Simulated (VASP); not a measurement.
# BBr3 (P6_3/m) in VASP: a series of runs

The runs below take BBr3 through single point, with r2SCAN.

Everything below comes from runs of VASP 6.6.1. Logs are shortened: lines on timing, memory, paths and dates and some standing lists are left out, and cuts for length are marked.

**1. The cell of the first run**

The structure is hexagonal, space group P6_3/m (No. 176). The conventional cell has a = 6.302 Å, b = 6.302 Å, c = 6.504 Å, α = 90.00°, β = 90.00°, γ = 120.00°. B (site symmetry -6) has 3 Br at 1.80 Å as nearest neighbours. Br (site symmetry m) is surrounded by 1 B at 1.80 Å.

**2. Single point, r2SCAN (functional r2SCAN, strained and moved within the space group)**

POSCAR reads:

```
BBr3
1.0
    6.3017276960      0.0000000000      0.0000000000
   -3.1508638480      5.4574562725      0.0000000000
    0.0000000000      0.0000000000      6.5042015340
B Br
2 6
Direct
    0.3333333333      0.6666666667      0.2500000000
    0.6666666667      0.3333333333      0.7500000000
    0.0595899129      0.3692238444      0.2500000000
    0.6903660685      0.0595899129      0.7500000000
    0.6307761556      0.6903660685      0.2500000000
    0.9404100871      0.6307761556      0.7500000000
    0.3096339315      0.9404100871      0.2500000000
    0.3692238444      0.3096339315      0.7500000000
```

INCAR.step1 reads:

```
SYSTEM = BBr3
PREC = Accurate
ENCUT = 520
ISMEAR = 0
SIGMA = 0.02
LREAL = .FALSE.
LASPH = .TRUE.
NELM = 100
NBANDS = 34
GGA = PE
ALGO = Normal
EDIFF = 1E-4
LWAVE = .TRUE.
LCHARG = .FALSE.
```

INCAR.step2 reads:

```
SYSTEM = BBr3
PREC = Accurate
ENCUT = 520
EDIFF = 1E-6
ISMEAR = 0
SIGMA = 0.02
LREAL = .FALSE.
LASPH = .TRUE.
NELM = 100
ALGO = Normal
ISIF = 2
LWAVE = .FALSE.
LCHARG = .FALSE.
METAGGA = R2SCAN
LMIXTAU = .TRUE.
NBANDS = 34
ISTART = 1
```

KPOINTS reads:

```
Automatic mesh
0
G
  6 6 4
  0 0 0
```

Potentials or basis: VASP PAW PBE potentials, release 64 (B, Br).

Started as:

```
$ cat potpaw_PBE.64/B/POTCAR potpaw_PBE.64/Br/POTCAR > POTCAR
$ cp INCAR.step1 INCAR
$ mpirun -np 1 vasp_std > vasp.out
$ cp INCAR.step2 INCAR
$ mpirun -np 1 vasp_std > vasp.out
```

OUTCAR:

```text
SYSTEM = BBr3
   PREC = Accurate
   ENCUT = 520
   EDIFF = 1E-6
   ISMEAR = 0
   LREAL = .FALSE.
   LASPH = .TRUE.
   NELM = 100
   ISIF = 2
   METAGGA = R2SCAN
   ISTART = 1

 ion  position               nearest neighbor table
   1  0.333  0.667  0.250-   7 1.80   3 1.80   5 1.80
   2  0.667  0.333  0.750-   4 1.80   6 1.80   8 1.80
   3  0.060  0.369  0.250-   1 1.80
   4  0.690  0.060  0.750-   2 1.80
   5  0.631  0.690  0.250-   1 1.80
   6  0.940  0.631  0.750-   2 1.80
   7  0.310  0.940  0.250-   1 1.80
   8  0.369  0.310  0.750-   2 1.80

  LATTYP: Found a hexagonal cell.
 ALAT       =     6.3017276960
 C/A-ratio  =     1.0321298932

  Lattice vectors:

 A1 = (   6.3017276960,   0.0000000000,   0.0000000000)
 A2 = (  -3.1508638480,   5.4574562725,   0.0000000000)
 A3 = (   0.0000000000,   0.0000000000,   6.5042015340)

Analysis of symmetry for initial positions (statically):
=====================================================================
 Subroutine PRICEL returns:
 Original cell was already a primitive cell.

 Routine SETGRP: Setting up the symmetry group for a
 hexagonal supercell.

 Subroutine GETGRP returns: Found 12 space group operations
 (whereof  6 operations were pure point group operations)
 out of a pool of 24 trial point group operations.

The static configuration has the point symmetry S_6 .
 The point group associated with its full space group is C_6h.

Analysis of symmetry for dynamics (positions and initial velocities):
=====================================================================
 Subroutine PRICEL returns:
 Original cell was already a primitive cell.

 Routine SETGRP: Setting up the symmetry group for a
 hexagonal supercell.

 Subroutine GETGRP returns: Found 12 space group operations
 (whereof  6 operations were pure point group operations)
 out of a pool of 24 trial point group operations.

The dynamic configuration has the point symmetry S_6 .
 The point group associated with its full space group is C_6h.

 Subroutine INISYM returns: Found 12 space group operations
 (whereof  6 operations are pure point group operations),
 and found     1 'primitive' translations

----------------------------------------------------------------------------------------

                                     Primitive cell

  volume of cell :     223.6886

  direct lattice vectors                    reciprocal lattice vectors
     6.301727696  0.000000000  0.000000000     0.158686641  0.091617775  0.000000000
    -3.150863848  5.457456272  0.000000000     0.000000000  0.183235550  0.000000000
     0.000000000  0.000000000  6.504201534     0.000000000  0.000000000  0.153746773

  length of vectors
     6.301727696  6.301727696  6.504201534     0.183235550  0.183235550  0.153746773

  position of ions in fractional coordinates (direct lattice)
     0.333333333  0.666666667  0.250000000
     0.666666667  0.333333333  0.750000000
     0.059589913  0.369223844  0.250000000
     0.690366068  0.059589913  0.750000000
     0.630776156  0.690366068  0.250000000
     0.940410087  0.630776156  0.750000000
     0.309633932  0.940410087  0.250000000
     0.369223844  0.309633932  0.750000000

  ion indices of the primitive-cell ions
   primitive index   ion index
                 1           1
                 2           2
                 3           3
                 4           4
                 5           5
                 6           6
                 7           7
                 8           8

----------------------------------------------------------------------------------------

 KPOINTS: Automatic mesh

Automatic generation of k-mesh.
 Grid dimensions read from file:
 generate k-points for:    6    6    4

 Generating k-lattice:

  Cartesian coordinates                     Fractional coordinates (reciprocal lattice)
     0.026447773  0.015269629  0.000000000     0.166666667  0.000000000  0.000000000
     0.000000000  0.030539258  0.000000000     0.000000000  0.166666667  0.000000000
     0.000000000  0.000000000  0.038436693     0.000000000  0.000000000  0.250000000

  Length of vectors
     0.030539258  0.030539258  0.038436693

  Shift w.r.t. Gamma in fractional coordinates (k-lattice)
     0.000000000  0.000000000  0.000000000

 Subroutine IBZKPT returns following result:
 ===========================================

 Found     24 irreducible k-points:

 Following reciprocal coordinates:
            Coordinates               Weight
  0.000000  0.000000  0.000000      1.000000
  0.166667  0.000000  0.000000      6.000000
  0.333333 -0.000000  0.000000      6.000000
  0.500000 -0.000000  0.000000      3.000000
  0.166667  0.166667  0.000000      6.000000
  0.333333  0.166667  0.000000      6.000000
[... 16 lines left out ...]
 -0.333333  0.500000  0.500000      6.000000
  0.333333  0.333333  0.500000      2.000000
   k-points           NKPTS =     24   k-points in BZ     NKDIM =     24   number of bands    NBANDS=     34
   number of dos      NEDOS =    301   number of ions     NIONS =      8
   total plane-waves  NPLWV = 110592
   dimension x,y,z NGX =    48 NGY =   48 NGZ =   48
   dimension x,y,z NGXF=    96 NGYF=   96 NGZF=   96
   ions per type =               2   6
   NGX,Y,Z   is equivalent  to a cutoff of  12.66, 12.66, 12.27 a.u.
   NGXF,Y,Z  is equivalent  to a cutoff of  25.33, 25.33, 24.54 a.u.
 SYSTEM =  BBr3
   PREC   = accura    normal or accurate (medium, high low for compatibility)
   ISTART =      1    job   : 0-new  1-cont  2-samecut
   ICHARG =      0    charge: 1-file 2-atom 10-const
   ISPIN  =      1    spin polarized calculation?
   LNONCOLLINEAR =      F non collinear calculations
   LSORBIT =      F    spin-orbit coupling
   LASPH  =      T    aspherical Exc in radial PAW
   ENCUT  =  520.0 eV  38.22 Ry    6.18 a.u.  11.72 11.72 12.09*2*pi/ulx,y,z
   NELM   =    100;   NELMIN=  2; NELMDL=  0     # of ELM steps
   EDIFF  = 0.1E-05   stopping-criterion for ELM
   LREAL  =      F    real-space projection
   EDIFFG = 0.1E-04   stopping-criterion for IOM
   NSW    =      0    number of steps for IOM
   IBRION =     -1    ionic relax: 0-MD 1-quasi-New 2-CG
   NFREE  =      0    steps in history (QN), initial steepest desc. (CG)
   ISIF   =      2    stress and relaxation
   ISYM   =      2    0-nonsym 1-usesym 2-fastsym
   POTIM  = 0.5000    time-step for ionic-motion
   TEBEG  =    0.0;   TEEND  =   0.0 temperature during run
   PSTRESS=    0.0 pullay stress
   NELECT =      48.0000    total number of electrons
   NUPDOWN=      -1.0000    fix difference up-down
   EMIN   =  10.00;   EMAX   =-10.00  energy-range for DOS
   EFERMI =   0.00;   METHOD = LEGACY
   ISMEAR =     0;   SIGMA  =   0.02  broadening in eV -4-tet -1-fermi 0-gaus
   EFERMI_NEDOS =   21; number of points for ismear=-14 and -15
   IALGO  =     38    algorithm
   IMIX   =      4    mixing-type and parameters
     AMIX     =   0.40;   BMIX     =  1.00
     AMIX_MAG =   1.60;   BMIX_MAG =  1.00
  volume/ion in A,a.u.               =      27.96       188.69
  Fermi-wavevector in a.u.,A,eV,Ry     =   0.980108  1.852136 13.069916  0.960612
  Thomas-Fermi vector in A             =   2.111013
   LORBIT       =      0    0 simple, 1 ext, 2 COOP (PROOUT), +10 PAW based schemes
   METAGGA = R2SCAN    functional components
   LHFCALC =     F    Hartree Fock is set to
   AEXX    =    0.0000 exact exchange contribution
   IVDW    =     0    specifies the selected vdW correction
   LEPSILON=     F    determine dielectric tensor
   LRPA    =     F    only Hartree local field effects (RPA)
 non-spin polarized calculation
 Gauss-broadening in eV      SIGMA  =   0.02
  energy-cutoff  :      520.00
  volume of cell :      223.69
 maximum number of plane-waves:      6072
   NGX = 23   NGY = 23   NGZ = 25

 number of electron      47.9999996 magnetization

 Free energy of the ion-electron system (eV)
  ---------------------------------------------------
  ext. energy  EPLUGINS =         0.00000000
  ---------------------------------------------------
  free energy    TOTEN  =       -98.13528391 eV

  energy without entropy =      -98.13528391  energy(sigma->0) =      -98.13528391

 E-fermi :  -0.5490     XC(G=0):  -8.3626

 val. band max:       -0.7031710151   @ k =   0.3333   0.3333   0.0000
 cond. band min:       3.5836715369   @ k =   0.0000   0.0000   0.2500
 fundamental gap:      4.2868425520
 Fermi energy:        -0.5489561861

 k-point     1 :       0.0000    0.0000    0.0000
  band No.  band energies     occupation
      1     -16.8856      2.00000
      2     -16.5911      2.00000
      3     -15.2254      2.00000
      4     -15.2254      2.00000
      5     -15.1945      2.00000
      6     -15.1945      2.00000
[... 26 lines left out ...]
     33       8.0525      0.00000
     34       8.1658      0.00000

 k-point     2 :       0.1667    0.0000    0.0000
  band No.  band energies     occupation
      1     -16.8516      2.00000
      2     -16.5867      2.00000
      3     -15.2746      2.00000
      4     -15.2579      2.00000
      5     -15.2010      2.00000
      6     -15.1770      2.00000
[... 26 lines left out ...]
     33       8.5601      0.00000
     34       8.6302      0.00000

 k-point     3 :       0.3333   -0.0000    0.0000
  band No.  band energies     occupation
      1     -16.7681      2.00000
      2     -16.5903      2.00000
      3     -15.3535      2.00000
      4     -15.2984      2.00000
      5     -15.2364      2.00000
      6     -15.1667      2.00000
[... 26 lines left out ...]
     33       8.6268      0.00000
     34       8.8798      0.00000
[... 704 lines left out ...]
 k-point    23 :      -0.3333    0.5000    0.5000
  band No.  band energies     occupation
      1     -16.6524      2.00000
      2     -16.6524      2.00000
      3     -15.3246      2.00000
      4     -15.3246      2.00000
      5     -15.2512      2.00000
      6     -15.2512      2.00000
[... 26 lines left out ...]
     33       8.2110      0.00000
     34       8.2110      0.00000

 k-point    24 :       0.3333    0.3333    0.5000
  band No.  band energies     occupation
      1     -16.6402      2.00000
      2     -16.6402      2.00000
      3     -15.3284      2.00000
      4     -15.3284      2.00000
      5     -15.2682      2.00000
      6     -15.2682      2.00000
[... 26 lines left out ...]
     33       7.8488      0.00000
     34       7.8488      0.00000

------------------------ aborting loop because EDIFF is reached ----------------------------------------

  FORCE on cell =-STRESS in cart. coord.  units (eV):
  Direction    XX          YY          ZZ          XY          YZ          ZX
  --------------------------------------------------------------------------------------
  -------------------------------------------------------------------------------------
  Total       15.7005233     15.7005233      1.6164815     -0.0000003      0.0000000      0.0000000
  in kB      112.4555317    112.4555317     11.5781036     -0.0000018      0.0000000      0.0000000
  external PRESSURE =      78.8297224 kB  Pullay stress =       0.0000000 kB

 VOLUME and BASIS-vectors are now :
 -----------------------------------------------------------------------------
  energy-cutoff  :      520.00
  volume of cell :      223.69
      direct lattice vectors                 reciprocal lattice vectors
     6.301727696  0.000000000  0.000000000     0.158686641  0.091617775  0.000000000
    -3.150863848  5.457456272  0.000000000     0.000000000  0.183235550  0.000000000
     0.000000000  0.000000000  6.504201534     0.000000000  0.000000000  0.153746773

 POSITION                                       TOTAL-FORCE (eV/Angst)
 -----------------------------------------------------------------------------------
     -0.00000      3.63830      1.62605         0.000000      0.000000      0.000000
      3.15086      1.81915      4.87815         0.000000      0.000000      0.000000
     -0.78785      2.01502      1.62605        -1.169997     -2.385406     -0.000000
      4.16274      0.32521      4.87815         1.480823     -2.205950      0.000000
      1.79973      3.76764      1.62605         2.650820      0.179456      0.000000
      3.93872      3.44243      4.87815         1.169997      2.385406     -0.000000
     -1.01188      5.13225      1.62605        -1.480823      2.205950     -0.000000
      1.35113      1.68981      4.87815        -2.650820     -0.179456     -0.000000
 -----------------------------------------------------------------------------------
    total drift:                                0.000000     -0.000000      0.000000

  FREE ENERGIE OF THE ION-ELECTRON SYSTEM (eV)
  ---------------------------------------------------
  free  energy   TOTEN  =       -98.1352839132 eV

  energy  without entropy=      -98.1352839132  energy(sigma->0) =      -98.13528391
```

Wall time 4.4 min (1 thread of Intel Xeon 6975P-C (Granite Rapids), shared host); peak memory 0.44 GiB.

What came out:

```
Free energy            : -98.1353 eV
Pressure               : 7.9 GPa
Largest force          : 2.657 eV/Å
Band gap on the k mesh : 4.29 eV, indirect (least direct gap 4.65 eV)
```

Forces on the atoms (eV/Å):
```
B    0.000  0.000  0.000
B    0.000  0.000  0.000
Br  -1.170 -2.385  0.000
Br   1.481 -2.206  0.000
Br   2.651  0.179  0.000
Br   1.170  2.385  0.000
Br  -1.481  2.206  0.000
Br  -2.651 -0.179  0.000
```

Caveat: the PAW data sets were made with another functional, which shifts forces and pressure a little. A k mesh can miss the band edges.

[end of part 1 of 2]
